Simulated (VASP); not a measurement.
# TlBi (Pm-3m) in VASP: single point with r2SCAN

Aim: the single point of TlBi with r2SCAN.

All numbers are computed with VASP 6.6.1; they aren't measurements. Logs are shortened: lines on timing, memory, paths and dates and some standing lists are left out, and cuts for length are marked.

## 1. Starting point

Symmetry: Pm-3m, No. 221, cubic system. The conventional cell has a = 3.992 Å, b = 3.992 Å, c = 3.992 Å, α = 90.00°, β = 90.00°, γ = 90.00°. Around Tl (site symmetry m-3m) lie 8 Bi at 3.46 Å. Around Bi (site symmetry m-3m) lie 8 Tl at 3.46 Å.

The cell comes from a database or a generator and needn't be the stable form of this composition.

## 2. Single point, r2SCAN

File POSCAR:

```
TlBi
1.0
    3.9917090000      0.0000000000      0.0000000000
    0.0000000000      3.9917090000      0.0000000000
    0.0000000000      0.0000000000      3.9917090000
Tl Bi
1 1
Direct
    0.0000000000      0.0000000000      0.0000000000
    0.5000000000      0.5000000000      0.5000000000
```

File INCAR.step1:

```
PREC = Accurate
ENCUT = 520
ISMEAR = 0
SIGMA = 0.15
LREAL = False
LASPH = True
NELM = 100
NBANDS = 21
GGA = PE
ALGO = Normal
EDIFF = 1E-4
LWAVE = True
LCHARG = False
```

File INCAR.step2:

```
PREC = Accurate
ENCUT = 520
EDIFF = 1E-6
ISMEAR = 0
SIGMA = 0.15
LREAL = False
LASPH = True
NELM = 100
ALGO = Normal
ISIF = 2
LWAVE = False
LCHARG = True
METAGGA = R2SCAN
LMIXTAU = True
LELF = True
LVHAR = True
NBANDS = 21
ISTART = 1
```

File KPOINTS:

```
Automatic mesh
0
Gamma
  12 12 12
```

Potentials or basis: VASP PAW PBE potentials, release 64 (Tl_d, Bi_d).

Started as:

```sh
cat potpaw_PBE.64/Tl_d/POTCAR potpaw_PBE.64/Bi_d/POTCAR > POTCAR
cp INCAR.step1 INCAR
mpirun -np 1 vasp_std > vasp.out
cp INCAR.step2 INCAR
mpirun -np 1 vasp_std > vasp.out
```

OUTCAR:

```text
PREC = Accurate
   ENCUT = 520
   EDIFF = 1E-6
   ISMEAR = 0
   LREAL = False
   LASPH = True
   NELM = 100
   ISIF = 2
   METAGGA = R2SCAN
   ISTART = 1

 ion  position               nearest neighbor table
   1  0.000  0.000  0.000-   2 3.46   2 3.46   2 3.46   2 3.46   2 3.46   2 3.46   2 3.46   2 3.46

   2  0.500  0.500  0.500-   1 3.46   1 3.46   1 3.46   1 3.46   1 3.46   1 3.46   1 3.46   1 3.46

  LATTYP: Found a simple cubic cell.
 ALAT       =     3.9917090000

  Lattice vectors:

 A1 = (   3.9917090000,   0.0000000000,   0.0000000000)
 A2 = (   0.0000000000,   3.9917090000,   0.0000000000)
 A3 = (   0.0000000000,   0.0000000000,   3.9917090000)

Analysis of symmetry for initial positions (statically):
=====================================================================
 Subroutine PRICEL returns:
 Original cell was already a primitive cell.

 Routine SETGRP: Setting up the symmetry group for a
 simple cubic supercell.

 Subroutine GETGRP returns: Found 48 space group operations
 (whereof 48 operations were pure point group operations)
 out of a pool of 48 trial point group operations.

The static configuration has the point symmetry O_h .

Analysis of symmetry for dynamics (positions and initial velocities):
=====================================================================
 Subroutine PRICEL returns:
 Original cell was already a primitive cell.

 Routine SETGRP: Setting up the symmetry group for a
 simple cubic supercell.

 Subroutine GETGRP returns: Found 48 space group operations
 (whereof 48 operations were pure point group operations)
 out of a pool of 48 trial point group operations.

The dynamic configuration has the point symmetry O_h .

 Subroutine INISYM returns: Found 48 space group operations
 (whereof 48 operations are pure point group operations),
 and found     1 'primitive' translations

----------------------------------------------------------------------------------------

                                     Primitive cell

  volume of cell :      63.6029

  direct lattice vectors                    reciprocal lattice vectors
     3.991709000  0.000000000  0.000000000     0.250519264  0.000000000  0.000000000
     0.000000000  3.991709000  0.000000000     0.000000000  0.250519264  0.000000000
     0.000000000  0.000000000  3.991709000     0.000000000  0.000000000  0.250519264

  length of vectors
     3.991709000  3.991709000  3.991709000     0.250519264  0.250519264  0.250519264

  position of ions in fractional coordinates (direct lattice)
     0.000000000  0.000000000  0.000000000
     0.500000000  0.500000000  0.500000000

  ion indices of the primitive-cell ions
   primitive index   ion index
                 1           1
                 2           2

----------------------------------------------------------------------------------------

 KPOINTS: Automatic mesh

Automatic generation of k-mesh.
 Grid dimensions read from file:
 generate k-points for:   12   12   12

 Generating k-lattice:

  Cartesian coordinates                     Fractional coordinates (reciprocal lattice)
     0.020876605  0.000000000  0.000000000     0.083333333  0.000000000  0.000000000
     0.000000000  0.020876605  0.000000000     0.000000000  0.083333333  0.000000000
     0.000000000  0.000000000  0.020876605     0.000000000  0.000000000  0.083333333

  Length of vectors
     0.020876605  0.020876605  0.020876605

  Shift w.r.t. Gamma in fractional coordinates (k-lattice)
     0.000000000  0.000000000  0.000000000

 Subroutine IBZKPT returns following result:
 ===========================================

 Found     84 irreducible k-points:

 Following reciprocal coordinates:
            Coordinates               Weight
  0.000000  0.000000  0.000000      1.000000
  0.083333  0.000000  0.000000      6.000000
  0.166667  0.000000  0.000000      6.000000
  0.250000  0.000000  0.000000      6.000000
  0.333333  0.000000  0.000000      6.000000
  0.416667  0.000000  0.000000      6.000000
[... 16 lines left out ...]
  0.333333  0.333333  0.000000     12.000000
  0.416667  0.333333  0.000000     24.000000
 [... further k-points ...]
   k-points           NKPTS =     84   k-points in BZ     NKDIM =     84   number of bands    NBANDS=     21
   number of dos      NEDOS =    301   number of ions     NIONS =      2
   total plane-waves  NPLWV =  27000
   dimension x,y,z NGX =    30 NGY =   30 NGZ =   30
   dimension x,y,z NGXF=    60 NGYF=   60 NGZF=   60
   ions per type =               1   1
   NGX,Y,Z   is equivalent  to a cutoff of  12.49, 12.49, 12.49 a.u.
   NGXF,Y,Z  is equivalent  to a cutoff of  24.99, 24.99, 24.99 a.u.
 SYSTEM =  unknown system
   PREC   = accura    normal or accurate (medium, high low for compatibility)
   ISTART =      1    job   : 0-new  1-cont  2-samecut
   ICHARG =      0    charge: 1-file 2-atom 10-const
   ISPIN  =      1    spin polarized calculation?
   LNONCOLLINEAR =      F non collinear calculations
   LSORBIT =      F    spin-orbit coupling
   LASPH  =      T    aspherical Exc in radial PAW
   ENCUT  =  520.0 eV  38.22 Ry    6.18 a.u.   7.42  7.42  7.42*2*pi/ulx,y,z
   NELM   =    100;   NELMIN=  2; NELMDL=  0     # of ELM steps
   EDIFF  = 0.1E-05   stopping-criterion for ELM
   LREAL  =      F    real-space projection
   EDIFFG = 0.1E-04   stopping-criterion for IOM
   NSW    =      0    number of steps for IOM
   IBRION =     -1    ionic relax: 0-MD 1-quasi-New 2-CG
   NFREE  =      0    steps in history (QN), initial steepest desc. (CG)
   ISIF   =      2    stress and relaxation
   ISYM   =      2    0-nonsym 1-usesym 2-fastsym
   POTIM  = 0.5000    time-step for ionic-motion
   TEBEG  =    0.0;   TEEND  =   0.0 temperature during run
   PSTRESS=    0.0 pullay stress
   NELECT =      28.0000    total number of electrons
   NUPDOWN=      -1.0000    fix difference up-down
   EMIN   =  10.00;   EMAX   =-10.00  energy-range for DOS
   EFERMI =   0.00;   METHOD = LEGACY
   ISMEAR =     0;   SIGMA  =   0.15  broadening in eV -4-tet -1-fermi 0-gaus
   EFERMI_NEDOS =   21; number of points for ismear=-14 and -15
   IALGO  =     38    algorithm
   IMIX   =      4    mixing-type and parameters
     AMIX     =   0.40;   BMIX     =  1.00
     AMIX_MAG =   1.60;   BMIX_MAG =  1.00
  volume/ion in A,a.u.               =      31.80       214.61
  Fermi-wavevector in a.u.,A,eV,Ry     =   1.245380  2.353427 21.102254  1.550972
  Thomas-Fermi vector in A             =   2.379605
   LORBIT       =      0    0 simple, 1 ext, 2 COOP (PROOUT), +10 PAW based schemes
   METAGGA = R2SCAN    functional components
   LHFCALC =     F    Hartree Fock is set to
   AEXX    =    0.0000 exact exchange contribution
   IVDW    =     0    specifies the selected vdW correction
   LEPSILON=     F    determine dielectric tensor
   LRPA    =     F    only Hartree local field effects (RPA)
 non-spin polarized calculation
 Gauss-broadening in eV      SIGMA  =   0.15
  energy-cutoff  :      520.00
  volume of cell :       63.60
 maximum number of plane-waves:      1747
 NGX is ok and might be reduce to    30
   NGX = 15   NGY = 15   NGZ = 15

 number of electron      28.0000023 magnetization

 Free energy of the ion-electron system (eV)
  ---------------------------------------------------
  ext. energy  EPLUGINS =         0.00000000
  ---------------------------------------------------
  free energy    TOTEN  =      -111.42681660 eV

  energy without entropy =     -111.41118870  energy(sigma->0) =     -111.41900265

 E-fermi :   6.3819     XC(G=0): -10.6002

 val. band max:        6.3815155930   @ k =   0.4167   0.1667   0.1667
 cond. band min:       6.4012191010   @ k =   0.0833   0.0833   0.0000
 fundamental gap:      0.0197035080
 Fermi energy:         6.3818793752

 k-point     1 :       0.0000    0.0000    0.0000
  band No.  band energies     occupation
      1     -17.0949      2.00000
      2     -17.0949      2.00000
      3     -17.0635      2.00000
      4     -17.0635      2.00000
      5     -17.0635      2.00000
      6      -6.1246      2.00000
[... 13 lines left out ...]
     20      14.3810      0.00000
     21      18.5317      0.00000

 k-point     2 :       0.0833    0.0000    0.0000
  band No.  band energies     occupation
      1     -17.0947      2.00000
      2     -17.0921      2.00000
      3     -17.0642      2.00000
      4     -17.0642      2.00000
      5     -17.0634      2.00000
      6      -6.0702      2.00000
[... 13 lines left out ...]
     20      14.1286      0.00000
     21      18.0139      0.00000

 k-point     3 :       0.1667    0.0000    0.0000
  band No.  band energies     occupation
      1     -17.0944      2.00000
      2     -17.0846      2.00000
      3     -17.0662      2.00000
      4     -17.0662      2.00000
      5     -17.0630      2.00000
      6      -5.9125      2.00000
[... 13 lines left out ...]
     20      13.4477      0.00000
     21      17.0689      0.00000

 k-point     4 :       0.2500    0.0000    0.0000
  band No.  band energies     occupation
      1     -17.0939      2.00000
      2     -17.0743      2.00000
      3     -17.0689      2.00000
      4     -17.0689      2.00000
      5     -17.0626      2.00000
      6      -5.6720      2.00000
[... 13 lines left out ...]
     20      14.7969      0.00000
     21      16.1288      0.00000

 k-point     5 :       0.3333    0.0000    0.0000
  band No.  band energies     occupation
      1     -17.0935      2.00000
      2     -17.0717      2.00000
      3     -17.0717      2.00000
      4     -17.0640      2.00000
      5     -17.0622      2.00000
      6      -5.5050      2.00000
[... 13 lines left out ...]
     20      15.3040      0.00000
     21      16.6043      0.00000

 k-point     6 :       0.4167    0.0000    0.0000
  band No.  band energies     occupation
      1     -17.0931      2.00000
      2     -17.0737      2.00000
      3     -17.0737      2.00000
      4     -17.0619      2.00000
      5     -17.0564      2.00000
      6      -5.5035      2.00000
[... 13 lines left out ...]
     20      14.6707      0.00000
     21      18.6079      0.00000

 k-point     7 :       0.5000    0.0000    0.0000
  band No.  band energies     occupation
      1     -17.0930      2.00000
      2     -17.0744      2.00000
      3     -17.0744      2.00000
      4     -17.0618      2.00000
      5     -17.0536      2.00000
      6      -5.5030      2.00000
[... 13 lines left out ...]
     20      14.4013      0.00000
     21      20.2812      0.00000
[... 291 lines left out ...]
      1     -17.0815      2.00000
      2     -17.0789      2.00000
      3     -17.0715      2.00000
      4     -17.0682      2.00000
      5     -17.0546      2.00000
      6      -5.7286      2.00000
[... 13 lines left out ...]
     20      16.0038      0.00000
     21      16.6688      0.00000

 k-point    21 :       0.4167    0.2500    0.0000
  band No.  band energies     occupation
      1     -17.0813      2.00000
      2     -17.0805      2.00000
      3     -17.0736      2.00000
      4     -17.0681      2.00000
      5     -17.0478      2.00000
      6      -5.7425      2.00000
[... 13 lines left out ...]
     20      16.4845      0.00000
     21      16.9259      0.00000

 k-point    22 :       0.5000    0.2500    0.0000
  band No.  band energies     occupation
      1     -17.0822      2.00000
      2     -17.0802      2.00000
      3     -17.0743      2.00000
      4     -17.0680      2.00000
      5     -17.0452      2.00000
      6      -5.7475      2.00000
[... 13 lines left out ...]
     20      17.0226      0.00000
     21      17.2613      0.00000

 k-point    23 :       0.3333    0.3333    0.0000
  band No.  band energies     occupation
      1     -17.0825      2.00000
      2     -17.0781      2.00000
      3     -17.0716      2.00000
      4     -17.0710      2.00000
      5     -17.0473      2.00000
      6      -5.7834      2.00000
[... 13 lines left out ...]
     20      16.3109      0.00000
     21      16.6104      0.00000

 k-point    24 :       0.4167    0.3333    0.0000
  band No.  band energies     occupation
      1     -17.0851      2.00000
      2     -17.0764      2.00000
      3     -17.0735      2.00000
      4     -17.0712      2.00000
      5     -17.0412      2.00000
      6      -5.8159      2.00000
[... 13 lines left out ...]
     20      16.3277      0.00000
     21      16.6350      0.00000

 [... further k-points ...]
[... 5 lines left out ...]
  --------------------------------------------------------------------------------------
  -------------------------------------------------------------------------------------
  Total       -0.4462632     -0.4462632     -0.4462632      0.0000000      0.0000000      0.0000000
  in kB      -11.2415195    -11.2415195    -11.2415195      0.0000000      0.0000000      0.0000000
  external PRESSURE =     -11.2415195 kB  Pullay stress =       0.0000000 kB

 VOLUME and BASIS-vectors are now :
 -----------------------------------------------------------------------------
  energy-cutoff  :      520.00
  volume of cell :       63.60
      direct lattice vectors                 reciprocal lattice vectors
     3.991709000  0.000000000  0.000000000     0.250519264  0.000000000  0.000000000
     0.000000000  3.991709000  0.000000000     0.000000000  0.250519264  0.000000000
     0.000000000  0.000000000  3.991709000     0.000000000  0.000000000  0.250519264

 POSITION                                       TOTAL-FORCE (eV/Angst)
 -----------------------------------------------------------------------------------
      0.00000      0.00000      0.00000         0.000000      0.000000      0.000000
      1.99585      1.99585      1.99585         0.000000      0.000000      0.000000
 -----------------------------------------------------------------------------------
    total drift:                                0.000000      0.000000      0.000000

  FREE ENERGIE OF THE ION-ELECTRON SYSTEM (eV)
  ---------------------------------------------------
  free  energy   TOTEN  =      -111.4268166038 eV

  energy  without entropy=     -111.4111886954  energy(sigma->0) =     -111.41900265
```

Run time: 3 min. Hardware: 1 thread of Intel Xeon Platinum 8488C (Sapphire Rapids), shared host; peak memory 0.25 GiB.

What came out:

```
Free energy            : -111.4268 eV
Pressure               : -1.1 GPa
Band gap on the k mesh : none (metal or under the smearing width)
```

Caveat: the PAW data sets were made with another functional, which shifts forces and pressure a little; spin-orbit coupling is left out, which moves the levels of the heavy elements.
